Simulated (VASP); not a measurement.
# SrBi (P-6m2) in VASP: relaxation of cell and atoms with PBE

Aim: the relaxation of cell and atoms of SrBi with PBE.

Everything below comes from runs of VASP 6.6.1. Logs are shortened: lines on timing, memory, paths and dates and some standing lists are left out, and cuts for length are marked.

## Step 1: The cell of the first run

Symmetry: P-6m2, No. 187, hexagonal system. The conventional cell has a = 3.913 Å, b = 3.913 Å, c = 6.639 Å, α = 90.00°, β = 90.00°, γ = 120.00°. Within 5.1 Å of Bi (site symmetry -6m2) lie 6 Bi at 3.91 Å and 6 Sr at 4.02 Å. Within 5.1 Å of Sr (site symmetry -6m2) lie 6 Sr at 3.91 Å and 6 Bi at 4.02 Å.

## Step 2: Relaxation of cell and atoms, PBE

Input file INCAR:

```
SYSTEM = SrBi
  PREC = Accurate
  ENCUT = 600
  EDIFF = 1E-6
  ISMEAR = 0
  SIGMA = 0.1
  LREAL = .False.
  LASPH = .True.
  NELM = 100
  ALGO = Normal
  ISIF = 3
  LWAVE = .False.
  LCHARG = .False.
  GGA = PE
  IBRION = 2
  NSW = 80
  EDIFFG = -0.01
```

Input file KPOINTS:

```
regular mesh
0
Gamma
  12 12 6
  0 0 0
```

Input file POSCAR:

```
SrBi
1.0
    3.9126316441      0.0000000000      0.0000000000
   -1.9563158220      3.3884383994      0.0000000000
    0.0000000000      0.0000000000      6.6389527911
Bi Sr
1 1
Direct
    0.0000000000      0.0000000000      0.5000000000
    0.6666666667      0.3333333333      0.0000000000
```

Potentials or basis: VASP PAW PBE potentials, release 64 (Bi_d, Sr_sv).

Run with:

```sh
> cat potpaw_PBE.64/Bi_d/POTCAR potpaw_PBE.64/Sr_sv/POTCAR > POTCAR
> mpirun -np 1 vasp_std > vasp.out
```

OUTCAR:

```text
SYSTEM = SrBi
   PREC = Accurate
   ENCUT = 600
   EDIFF = 1E-6
   ISMEAR = 0
   LREAL = .False.
   LASPH = .True.
   NELM = 100
   ISIF = 3
   GGA = PE
   IBRION = 2
   NSW = 80
   EDIFFG = -0.01

 ion  position               nearest neighbor table
   1  0.000  0.000  0.500-   2 4.02   2 4.02   2 4.02   2 4.02   2 4.02   2 4.02
   2  0.667  0.333  0.000-   1 4.02   1 4.02   1 4.02   1 4.02   1 4.02   1 4.02

  LATTYP: Found a hexagonal cell.
 ALAT       =     3.9126316441
 C/A-ratio  =     1.6967998511

  Lattice vectors:

 A1 = (   3.9126316441,   0.0000000000,   0.0000000000)
 A2 = (  -1.9563158220,   3.3884383994,   0.0000000000)
 A3 = (   0.0000000000,   0.0000000000,   6.6389527911)

Analysis of symmetry for initial positions (statically):
=====================================================================
 Subroutine PRICEL returns:
 Original cell was already a primitive cell.

 Routine SETGRP: Setting up the symmetry group for a
 hexagonal supercell.

 Subroutine GETGRP returns: Found 12 space group operations
 (whereof 12 operations were pure point group operations)
 out of a pool of 24 trial point group operations.

The static configuration has the point symmetry D_3h.

Analysis of symmetry for dynamics (positions and initial velocities):
=====================================================================
 Subroutine PRICEL returns:
 Original cell was already a primitive cell.

 Routine SETGRP: Setting up the symmetry group for a
 hexagonal supercell.

 Subroutine GETGRP returns: Found 12 space group operations
 (whereof 12 operations were pure point group operations)
 out of a pool of 24 trial point group operations.

The dynamic configuration has the point symmetry D_3h.

 Subroutine INISYM returns: Found 12 space group operations
 (whereof 12 operations are pure point group operations),
 and found     1 'primitive' translations

----------------------------------------------------------------------------------------

                                     Primitive cell

  volume of cell :      88.0173

  direct lattice vectors                    reciprocal lattice vectors
     3.912631644  0.000000000  0.000000000     0.255582455  0.147560599  0.000000000
    -1.956315822  3.388438399  0.000000000     0.000000000  0.295121198  0.000000000
     0.000000000  0.000000000  6.638952791     0.000000000  0.000000000  0.150626165

  length of vectors
     3.912631644  3.912631644  6.638952791     0.295121198  0.295121198  0.150626165

  position of ions in fractional coordinates (direct lattice)
     0.000000000  0.000000000  0.500000000
     0.666666667  0.333333333  0.000000000

  ion indices of the primitive-cell ions
   primitive index   ion index
                 1           1
                 2           2

----------------------------------------------------------------------------------------

 KPOINTS: regular mesh

Automatic generation of k-mesh.
 Grid dimensions read from file:
 generate k-points for:   12   12    6

 Generating k-lattice:

  Cartesian coordinates                     Fractional coordinates (reciprocal lattice)
     0.021298538  0.012296717  0.000000000     0.083333333  0.000000000  0.000000000
     0.000000000  0.024593433  0.000000000     0.000000000  0.083333333  0.000000000
     0.000000000  0.000000000  0.025104361     0.000000000  0.000000000  0.166666667

  Length of vectors
     0.024593433  0.024593433  0.025104361

  Shift w.r.t. Gamma in fractional coordinates (k-lattice)
     0.000000000  0.000000000  0.000000000

 Subroutine IBZKPT returns following result:
 ===========================================

 Found     76 irreducible k-points:

 Following reciprocal coordinates:
            Coordinates               Weight
  0.000000  0.000000  0.000000      1.000000
  0.083333 -0.000000  0.000000      6.000000
  0.166667 -0.000000  0.000000      6.000000
  0.250000 -0.000000  0.000000      6.000000
  0.333333 -0.000000  0.000000      6.000000
  0.416667 -0.000000  0.000000      6.000000
[... 16 lines left out ...]
  0.250000 -0.000000  0.166667     12.000000
  0.333333 -0.000000  0.166667     12.000000
 [... further k-points ...]
   k-points           NKPTS =     76   k-points in BZ     NKDIM =     76   number of bands    NBANDS=     16
   number of dos      NEDOS =    301   number of ions     NIONS =      2
   total plane-waves  NPLWV =  55296
   dimension x,y,z NGX =    32 NGY =   32 NGZ =   54
   dimension x,y,z NGXF=    64 NGYF=   64 NGZF=  108
   ions per type =               1   1
   NGX,Y,Z   is equivalent  to a cutoff of  13.60, 13.60, 13.52 a.u.
   NGXF,Y,Z  is equivalent  to a cutoff of  27.19, 27.19, 27.04 a.u.
 SYSTEM =  SrBi
   PREC   = accura    normal or accurate (medium, high low for compatibility)
   ISTART =      0    job   : 0-new  1-cont  2-samecut
   ICHARG =      2    charge: 1-file 2-atom 10-const
   ISPIN  =      1    spin polarized calculation?
   LNONCOLLINEAR =      F non collinear calculations
   LSORBIT =      F    spin-orbit coupling
   LASPH  =      T    aspherical Exc in radial PAW
   ENCUT  =  600.0 eV  44.10 Ry    6.64 a.u.   7.81  7.81 13.26*2*pi/ulx,y,z
   NELM   =    100;   NELMIN=  2; NELMDL= -5     # of ELM steps
   EDIFF  = 0.1E-05   stopping-criterion for ELM
   LREAL  =      F    real-space projection
   EDIFFG = -.1E-01   stopping-criterion for IOM
   NSW    =     80    number of steps for IOM
   IBRION =      2    ionic relax: 0-MD 1-quasi-New 2-CG
   NFREE  =      1    steps in history (QN), initial steepest desc. (CG)
   ISIF   =      3    stress and relaxation
   ISYM   =      2    0-nonsym 1-usesym 2-fastsym
   POTIM  = 0.5000    time-step for ionic-motion
   TEBEG  =    0.0;   TEEND  =   0.0 temperature during run
   PSTRESS=    0.0 pullay stress
   NELECT =      25.0000    total number of electrons
   NUPDOWN=      -1.0000    fix difference up-down
   EMIN   =  10.00;   EMAX   =-10.00  energy-range for DOS
   EFERMI =   0.00;   METHOD = LEGACY
   ISMEAR =     0;   SIGMA  =   0.10  broadening in eV -4-tet -1-fermi 0-gaus
   EFERMI_NEDOS =   21; number of points for ismear=-14 and -15
   IALGO  =     38    algorithm
   IMIX   =      4    mixing-type and parameters
     AMIX     =   0.40;   BMIX     =  1.00
     AMIX_MAG =   1.60;   BMIX_MAG =  1.00
  volume/ion in A,a.u.               =      44.01       296.99
  Fermi-wavevector in a.u.,A,eV,Ry     =   1.076132  2.033594 15.756357  1.158060
  Thomas-Fermi vector in A             =   2.212008
   LORBIT       =      0    0 simple, 1 ext, 2 COOP (PROOUT), +10 PAW based schemes
   GGA     = PE    functional components
   LHFCALC =     F    Hartree Fock is set to
   AEXX    =    0.0000 exact exchange contribution
   IVDW    =     0    specifies the selected vdW correction
   LEPSILON=     F    determine dielectric tensor
   LRPA    =     F    only Hartree local field effects (RPA)
 conjugate gradient relaxation of ions
 non-spin polarized calculation
 Gauss-broadening in eV      SIGMA  =   0.10
  energy-cutoff  :      600.00
  volume of cell :       88.02
 maximum number of plane-waves:      2961
 NGX is ok and might be reduce to    32
   NGX = 15   NGY = 15   NGZ = 27

--------------------------------------- Ionic step        1  -------------------------------------------

 number of electron      24.9999998 magnetization

 Free energy of the ion-electron system (eV)
  ---------------------------------------------------
  ext. energy  EPLUGINS =         0.00000000
  ---------------------------------------------------
  free energy    TOTEN  =        -5.85481007 eV

  energy without entropy =       -5.84302330  energy(sigma->0) =       -5.84891669

------------------------ aborting loop because EDIFF is reached ----------------------------------------

  FORCE on cell =-STRESS in cart. coord.  units (eV):
  Direction    XX          YY          ZZ          XY          YZ          ZX
  --------------------------------------------------------------------------------------
  -------------------------------------------------------------------------------------
  Total       -0.6928148     -0.6928148     -4.2541928     -0.0000000      0.0000000      0.0000000
  in kB      -12.6112931    -12.6112931    -77.4389782     -0.0000000      0.0000000      0.0000000
  external PRESSURE =     -34.2205215 kB  Pullay stress =       0.0000000 kB
[... 89 lines left out ...]
  FREE ENERGIE OF THE ION-ELECTRON SYSTEM (eV)
  ---------------------------------------------------
  free  energy   TOTEN  =        -6.3528571985 eV

  energy  without entropy=       -6.3401788383  energy(sigma->0) =       -6.34651802

 E-fermi :   4.9783     XC(G=0):  -9.1757

 val. band max:        4.9754805871   @ k =   0.3333   0.0833   0.1667
 cond. band min:       4.9994680669   @ k =   0.0833  -0.0000   0.1667
 fundamental gap:      0.0239874798
 Fermi energy:         4.9783066837

 k-point     1 :       0.0000    0.0000    0.0000
  band No.  band energies     occupation
      1     -31.1745      2.00000
      2     -17.4833      2.00000
      3     -17.4833      2.00000
      4     -17.4379      2.00000
      5     -17.4379      2.00000
      6     -17.4293      2.00000
[... 8 lines left out ...]
     15       8.3985      0.00000
     16       9.1220      0.00000
[... 420 lines left out ...]
  band No.  band energies     occupation
      1     -31.1536      2.00000
      2     -17.4870      2.00000
      3     -17.4562      2.00000
      4     -17.4515      2.00000
      5     -17.4423      2.00000
      6     -17.4118      2.00000
[... 8 lines left out ...]
     15       7.2598      0.00000
     16       8.2987      0.00000

 [... further k-points ...]

[... ionic steps 4 to 11 ...]

--------------------------------------- Ionic step       12  -------------------------------------------

 number of electron      25.0000003 magnetization

------------------------ aborting loop because EDIFF is reached ----------------------------------------

  FORCE on cell =-STRESS in cart. coord.  units (eV):
  Direction    XX          YY          ZZ          XY          YZ          ZX
  --------------------------------------------------------------------------------------
  -------------------------------------------------------------------------------------
  Total       -0.0822348     -0.0822348     -0.1104820     -0.0000000      0.0000000     -0.0000000
  in kB       -1.5837120     -1.5837120     -2.1277079     -0.0000000      0.0000000     -0.0000000
  external PRESSURE =      -1.7650440 kB  Pullay stress =       0.0000000 kB
[... 57 lines left out ...]
  energy  without entropy=       -6.6470992599  energy(sigma->0) =       -6.65268308

--------------------------------------- Ionic step       14  -------------------------------------------

 number of electron      25.0000006 magnetization

 Free energy of the ion-electron system (eV)
  ---------------------------------------------------
  ext. energy  EPLUGINS =         0.00000000
  ---------------------------------------------------
  free energy    TOTEN  =        -6.65856185 eV

  energy without entropy =       -6.64744701  energy(sigma->0) =       -6.65300443

 E-fermi :   2.9634     XC(G=0):  -8.4271

 val. band max:        2.9534790226   @ k =   0.4167  -0.0000   0.1667
 cond. band min:       2.9947553625   @ k =   0.1667   0.0833   0.0000
 fundamental gap:      0.0412763399
 Fermi energy:         2.9634137232

 k-point     1 :       0.0000    0.0000    0.0000
  band No.  band energies     occupation
      1     -32.4070      2.00000
      2     -18.6792      2.00000
      3     -18.6792      2.00000
      4     -18.6688      2.00000
      5     -18.6614      2.00000
      6     -18.6614      2.00000
[... 8 lines left out ...]
     15       4.9557      0.00000
     16       7.7986      0.00000
[... 420 lines left out ...]
  band No.  band energies     occupation
      1     -32.4038      2.00000
      2     -18.6842      2.00000
      3     -18.6820      2.00000
      4     -18.6635      2.00000
      5     -18.6584      2.00000
      6     -18.6551      2.00000
[... 8 lines left out ...]
     15       6.8971      0.00000
     16       7.4342      0.00000

 [... further k-points ...]

------------------------ aborting loop because EDIFF is reached ----------------------------------------

  FORCE on cell =-STRESS in cart. coord.  units (eV):
  Direction    XX          YY          ZZ          XY          YZ          ZX
  --------------------------------------------------------------------------------------
  -------------------------------------------------------------------------------------
  Total       -0.0010278     -0.0010278      0.0019538     -0.0000000      0.0000000     -0.0000000
  in kB       -0.0199404     -0.0199404      0.0379062     -0.0000000      0.0000000     -0.0000000
  external PRESSURE =      -0.0006582 kB  Pullay stress =       0.0000000 kB
[... 17 lines left out ...]
  FREE ENERGIE OF THE ION-ELECTRON SYSTEM (eV)
  ---------------------------------------------------
  free  energy   TOTEN  =        -6.6585618536 eV

  energy  without entropy=       -6.6474470090  energy(sigma->0) =       -6.65300443

 reached required accuracy - stopping structural energy minimisation
```

Run time: 7.5 min. Hardware: 1 thread of Intel Xeon 6975P-C (Granite Rapids), shared host; peak memory 0.34 GiB.

What came out:

- Free energy: -6.6586 eV
- Relaxed volume: 41.29 Å³/atom
- Relaxed cell: a = 4.695 Å, b = 4.695 Å, c = 4.326 Å, α = 90.00°, β = 90.00°, γ = 120.00°
- Space group after relaxing (to 0.1 Å): P-6m2 (No. 187)
- Energy gained by relaxing: 401.9 meV/atom
- Ionic steps: 14
- Pressure after relaxing: 0.0 GPa
- Band gap on the k mesh: zero (an odd number of electrons rules out a gap without spin polarisation)

Step by step:
| step | energy change (eV) | largest force (eV/Å) | pressure (GPa) | volume (Å³) |
| --- | --- | --- | --- | --- |
| 1 | 0.0000 | 0.0000 | -3.42 | 88.02 |
| 2 | -0.3927 | 0.0000 | -1.34 | 76.37 |
| 3 | -0.4980 | 0.0000 | 0.82 | 70.88 |
| 4 | -0.3574 | 0.0000 | 9.37 | 60.37 |
| 5 | -0.5143 | 0.0000 | 2.01 | 68.72 |
| 6 | -0.6871 | 0.0000 | 1.81 | 70.48 |
| 7 | -0.7029 | 0.0000 | 3.56 | 73.21 |
| 8 | -0.7998 | 0.0000 | -0.58 | 84.42 |
| 9 | -0.8021 | 0.0000 | -0.19 | 82.94 |
| 10 | -0.8021 | 0.0000 | -0.12 | 82.74 |
| 11 | -0.8034 | 0.0000 | -0.16 | 83.06 |
| 12 | -0.8035 | 0.0000 | -0.18 | 83.19 |
| 13 | -0.8035 | 0.0000 | -0.17 | 83.17 |
| 14 | -0.8038 | 0.0000 | 0.00 | 82.58 |

Final structure:
```
CELL_PARAMETERS angstrom
4.69471 0.00000 0.00000
-2.34735 4.06573 0.00000
0.00000 0.00000 4.32639
ATOMIC_POSITIONS crystal
Bi 0.00000 0.00000 0.50000
Sr 0.66667 0.33333 0.00000
```

Caveat: a cell axis changed by over 15 % at a fixed basis, so the end point is rough; spin-orbit coupling is left out, which moves the levels of the heavy elements.

The gap in the log of VASP goes by the Fermi energy; the results here count the filled bands.